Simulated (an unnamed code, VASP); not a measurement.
# Cross-check of AlRu between VASP and the unnamed code, part 2 of 2

One calculation is typed for both programs; each brings its own data sets. How far apart do they land? The cell is taken from a series of runs on this material, whose earlier steps may have relaxed, scaled, displaced or heated it; both programs get it as it stands.

VASP 6.6.1 and the unnamed code.

So far: The structure; the unnamed code: zone-centre phonons, PBEsol, pair 1; VASP: zone-centre phonons, PBEsol, pair 1; Side by side.

**5. VASP: zone-centre phonons, PBEsol, pair 2**

Level of this step: PBEsol; plane waves and PAW (Al, Ru_pv) (VASP).

Second derivatives magnify differences that forces hide, and they need a tight electronic threshold. The cell compared in this pair holds 25.35 Å³, against 26.36 Å³ for the pair before.

INCAR

```
SYSTEM = AlRu
PREC = Accurate
ENCUT = 500
EDIFF = 1E-08
NELM = 120
ISMEAR = 1
SIGMA = 0.2
LREAL = .FALSE.
ALGO = Normal
GGA = PS
NBANDS = 14
LASPH = .TRUE.
LORBIT = 11
LWAVE = .FALSE.
LCHARG = .FALSE.
ISIF = 2
IBRION = 8
GGA_COMPAT = .FALSE.
KPAR = 2
```

POSCAR

```
AlRu
1.0
    2.8569661898      0.0000000000      0.0000000000
    0.0000000000      2.8569661898      0.0000000000
    0.0000000000      0.0000000000      3.1056999294
Al Ru
1 1
Direct
    0.0000000000      0.0000000000      0.0000000000
    0.5000000000      0.5000000000      0.5000000000
```

KPOINTS

```
Automatic mesh
0
Gamma
16 16 16
0 0 0
```

Potentials, in the order of the species: Al and Ru_pv (PBE family, release 64).

Started as:

```
$ mpirun -np 2 vasp_std
```

Numbers of over 12 decimals in the logs are rounded to 6 here.

Log:

```text
[banner, memory and clock lines left out]
running    2 mpi-ranks, on    1 nodes
[...]
[... a notice as in an earlier step ...]

 LDA part: xc-table for (Slater+PW92), standard interpolation
 POSCAR, INCAR and KPOINTS ok, starting setup
[...]
entering main loop
       N       E                     dE             d eps       ncg     rms          rms(c)
DAV:   1     0.111093271608E+03    0.11109E+03   -0.92305E+03 11738   0.110E+03
DAV:   2    -0.143891806797E+02   -0.12548E+03   -0.12009E+03 12588   0.317E+02
DAV:   3    -0.162033635512E+02   -0.18142E+01   -0.18033E+01 13872   0.403E+01
DAV:   4    -0.162183136947E+02   -0.14950E-01   -0.14947E-01 14066   0.368E+00
[...]
DAV:  12    -0.154197049572E+02    0.15817E-06   -0.25611E-07 14778   0.546E-03    0.295E-03
DAV:  13    -0.154197047837E+02    0.17353E-06   -0.13293E-08 11230   0.120E-03    0.170E-04
DAV:  14    -0.154197047794E+02    0.42680E-08   -0.10454E-09 10146   0.323E-04
   1 F= -.15419705E+02 E0= -.15419484E+02  d E =-.662147E-03
[...]
RMM:  12    -0.642507935898E+00    0.12755E-07   -0.97032E-09 41483   0.963E-05    0.104E-06
RMM:  13    -0.642507911818E+00    0.24079E-07   -0.90050E-09 44218   0.684E-05    0.617E-07
RMM:  14    -0.642507919359E+00   -0.75402E-08   -0.53380E-09 38328   0.557E-05    0.267E-07
 first order change of Fermi-energy   0.76006E-03
 force on displaced ion       2 direction 1 :  -8.870   0.000   0.000
 Linear response progress:
  Degree of freedom:   4/  4
       N       E                     dE             d eps       ncg     rms          rms(c)
RMM:   1    -0.552320531406E+00   -0.55232E+00    0.38667E+00 11971   0.641E+01
RMM:   2    -0.661162609386E+00   -0.10884E+00   -0.11668E-01 16853   0.301E+00    0.174E-01
RMM:   3    -0.661315621287E+00   -0.15301E-03   -0.20443E-03 19486   0.353E-01    0.975E-02
RMM:   4    -0.660857892303E+00    0.45773E-03   -0.24649E-04 19259   0.148E-01    0.225E-02
[...]
RMM:   9    -0.660650471296E+00   -0.21739E-05   -0.16163E-07 22539   0.477E-04    0.197E-05
RMM:  10    -0.660650390591E+00    0.80705E-07   -0.64860E-08 23275   0.234E-04    0.120E-05
RMM:  11    -0.660650392706E+00   -0.21147E-08   -0.54121E-08 24244   0.140E-04    0.343E-06
 first order change of Fermi-energy   0.18690E-02
 force on displaced ion       2 direction 3 :   0.000  -0.000 -10.112
 Linear response finished
```

Hardware: 2 MPI ranks of Intel Xeon Platinum 8488C (Sapphire Rapids), shared host.

From OUTCAR (step 5):

```text
  Total        2.4250416      2.4250416      0.0238827      0.0000000     -0.0000000      0.0000000
  in kB      153.2710291    153.2710291      1.5094665      0.0000000     -0.0000000      0.0000000
  external PRESSURE =     102.6838416 kB  Pullay stress =       0.0000000 kB

 POSITION                                       TOTAL-FORCE (eV/Angst)
 -----------------------------------------------------------------------------------
      0.00000      0.00000      0.00000         0.000000      0.000000      0.000000
      1.42848      1.42848      1.55285         0.000000      0.000000      0.000000
 -----------------------------------------------------------------------------------
    total drift:                                0.000000     -0.000000     -0.000000

[... 2 further parts left out ...]
```

**6. The unnamed code: zone-centre phonons, PBEsol, pair 2**

The same cell, functional, mesh and smearing now go to the unnamed code, which takes its cutoff from its data sets.

The cell is taken from a series of runs on this material, whose earlier steps may have relaxed, scaled, displaced or heated it; both programs get it as it stands.

input.yaml

```yaml
crystal:
  lattice:
    - [2.8569661898, 0.0, 0.0]
    - [0.0, 2.8569661898, 0.0]
    - [0.0, 0.0, 3.1056999294]
  atoms:
    - { symbol: Al, position: [0.0, 0.0, 0.0] }
    - { symbol: Ru, position: [0.5, 0.5, 0.5] }
kpoints:
  mp_grid: { grid: [16, 16, 16] }
hamiltonian:
  xc: pbesol
  pseudopotentials: { kind: paw, paw: { folder: soft_1 }, xc_functional: pbe }
scf:
  occupations: { method: methfessel_paxton, width: 0.2 }
output:
  eigenvalues: true
phonons:
  method: dfpt
```

Started as:

```
$ dft run input.yaml --threads 4 --pin off --max-ram 10240MiB --backend cpu --events-out ev --progress --plain --runs-dir out
```

Log:

```text
zone centre: on kpoints.mp_grid the ground state, and the responses unless they are solved on pairs of k-points, stand on 729 of the mesh's 4096 k-points, reduced under 8 symmetry operations, with k and −k counted as one. Each operation leaves every solved displacement unchanged or reverses it
[...]
Crystal: 2 atoms, lattice volume = 25.350 Å³
[...]
k-point 2: bands = [... 6 lower, 13.1659, 16.7892, 16.7892, 17.5976, 20.7390, 24.7112, 24.7112, 27.3187]
  k-point 728: bands = [... 6 lower, 12.0980, 18.4007, 19.1097, 19.9393, 20.8449, 21.4196, 21.4196, 25.5834]
[...]
ASR residual: 1.398e-5 → 0.000e0 eV/Å²; symmetrization residual: 2.538e-6 eV/Å²
  ASR residual per site (eV/Å²): 1.40e-5 7.06e-6
  Γ frequencies (cm⁻¹): 0.00 0.00 0.00 334.70 334.70 357.34
[...]
[key lines of the parts left out:]
SCF converged after 9 iterations
Free energy (F): -6342.252932 eV
Fermi energy:    17.019523 eV
```

Wall time 25 s (4 threads of Arm Neoverse V1, shared host); peak memory 0.93 GiB.

**7. Comparison**

What differs besides the data sets and the points named for the pairs above, as far as they apply: the data sets hold 19 valence electrons in the unnamed code (on its PAW soft_1 files) and 17 in VASP. Total energies have different zeros and are not compared.

The two programs side by side:

| quantity | unnamed code | VASP | difference |
| --- | --- | --- | --- |
| optical mode 1 to 2 (cm⁻¹) | 334.7 | 336.4 | -0.51 % |
| optical mode 3 (cm⁻¹) | 357.3 | 359.4 | -0.56 % |

Modes are paired by rising frequency, not by their patterns, so a pair may set unlike modes beside each other; they are those without the splitting of longitudinal modes.

**8. What came out**

| Item | Value |
| --- | --- |
| r.m.s. difference of the optical zone-centre modes, each program's sorted by frequency (zone-centre phonons, PBEsol, pair 1) | 1.6 cm⁻¹ |
| difference in optical mode 1 to 3 (zone-centre phonons, PBEsol, pair 1) | -0.5 % |
| r.m.s. difference of the optical zone-centre modes, each program's sorted by frequency (zone-centre phonons, PBEsol, pair 2) | 1.8 cm⁻¹ |
| difference in optical mode 3 (zone-centre phonons, PBEsol, pair 2) | -0.6 % |

What this shows: The r.m.s. difference of the optical zone-centre modes, each program's sorted by frequency is 1.6 cm⁻¹ (zone-centre phonons, PBEsol, pair 1). The data sets hold unlike numbers of valence electrons (19 in the unnamed code and 17 in VASP), so part of the differences may come from the potentials. Among the rows given in per cent, the largest difference of the zone-centre phonons, PBEsol, pair 1 pair is in optical mode 1 to 3, -0.5 %. Among the rows given in per cent, the largest difference of the zone-centre phonons, PBEsol, pair 2 pair is in optical mode 3, -0.6 %. Such differences can come from data sets, numerical settings and the points named under the comparisons, not from the functional's error against experiment.

[Lines on the potential files, build, host, timing and source positions are cut from VASP's logs without a mark.]

[Logs are printed without paths, hosts, clocks, repeated set-up lines and the standing remarks that a program may print on its own settings, such as how far it seeks lower states.]

[Hosts, paths, dates, database ids (printed as entryN), source tags and the programs' standing remarks are cut or masked in the printed files.]

[VASP runs that did not converge can be left out without a line of their own.]
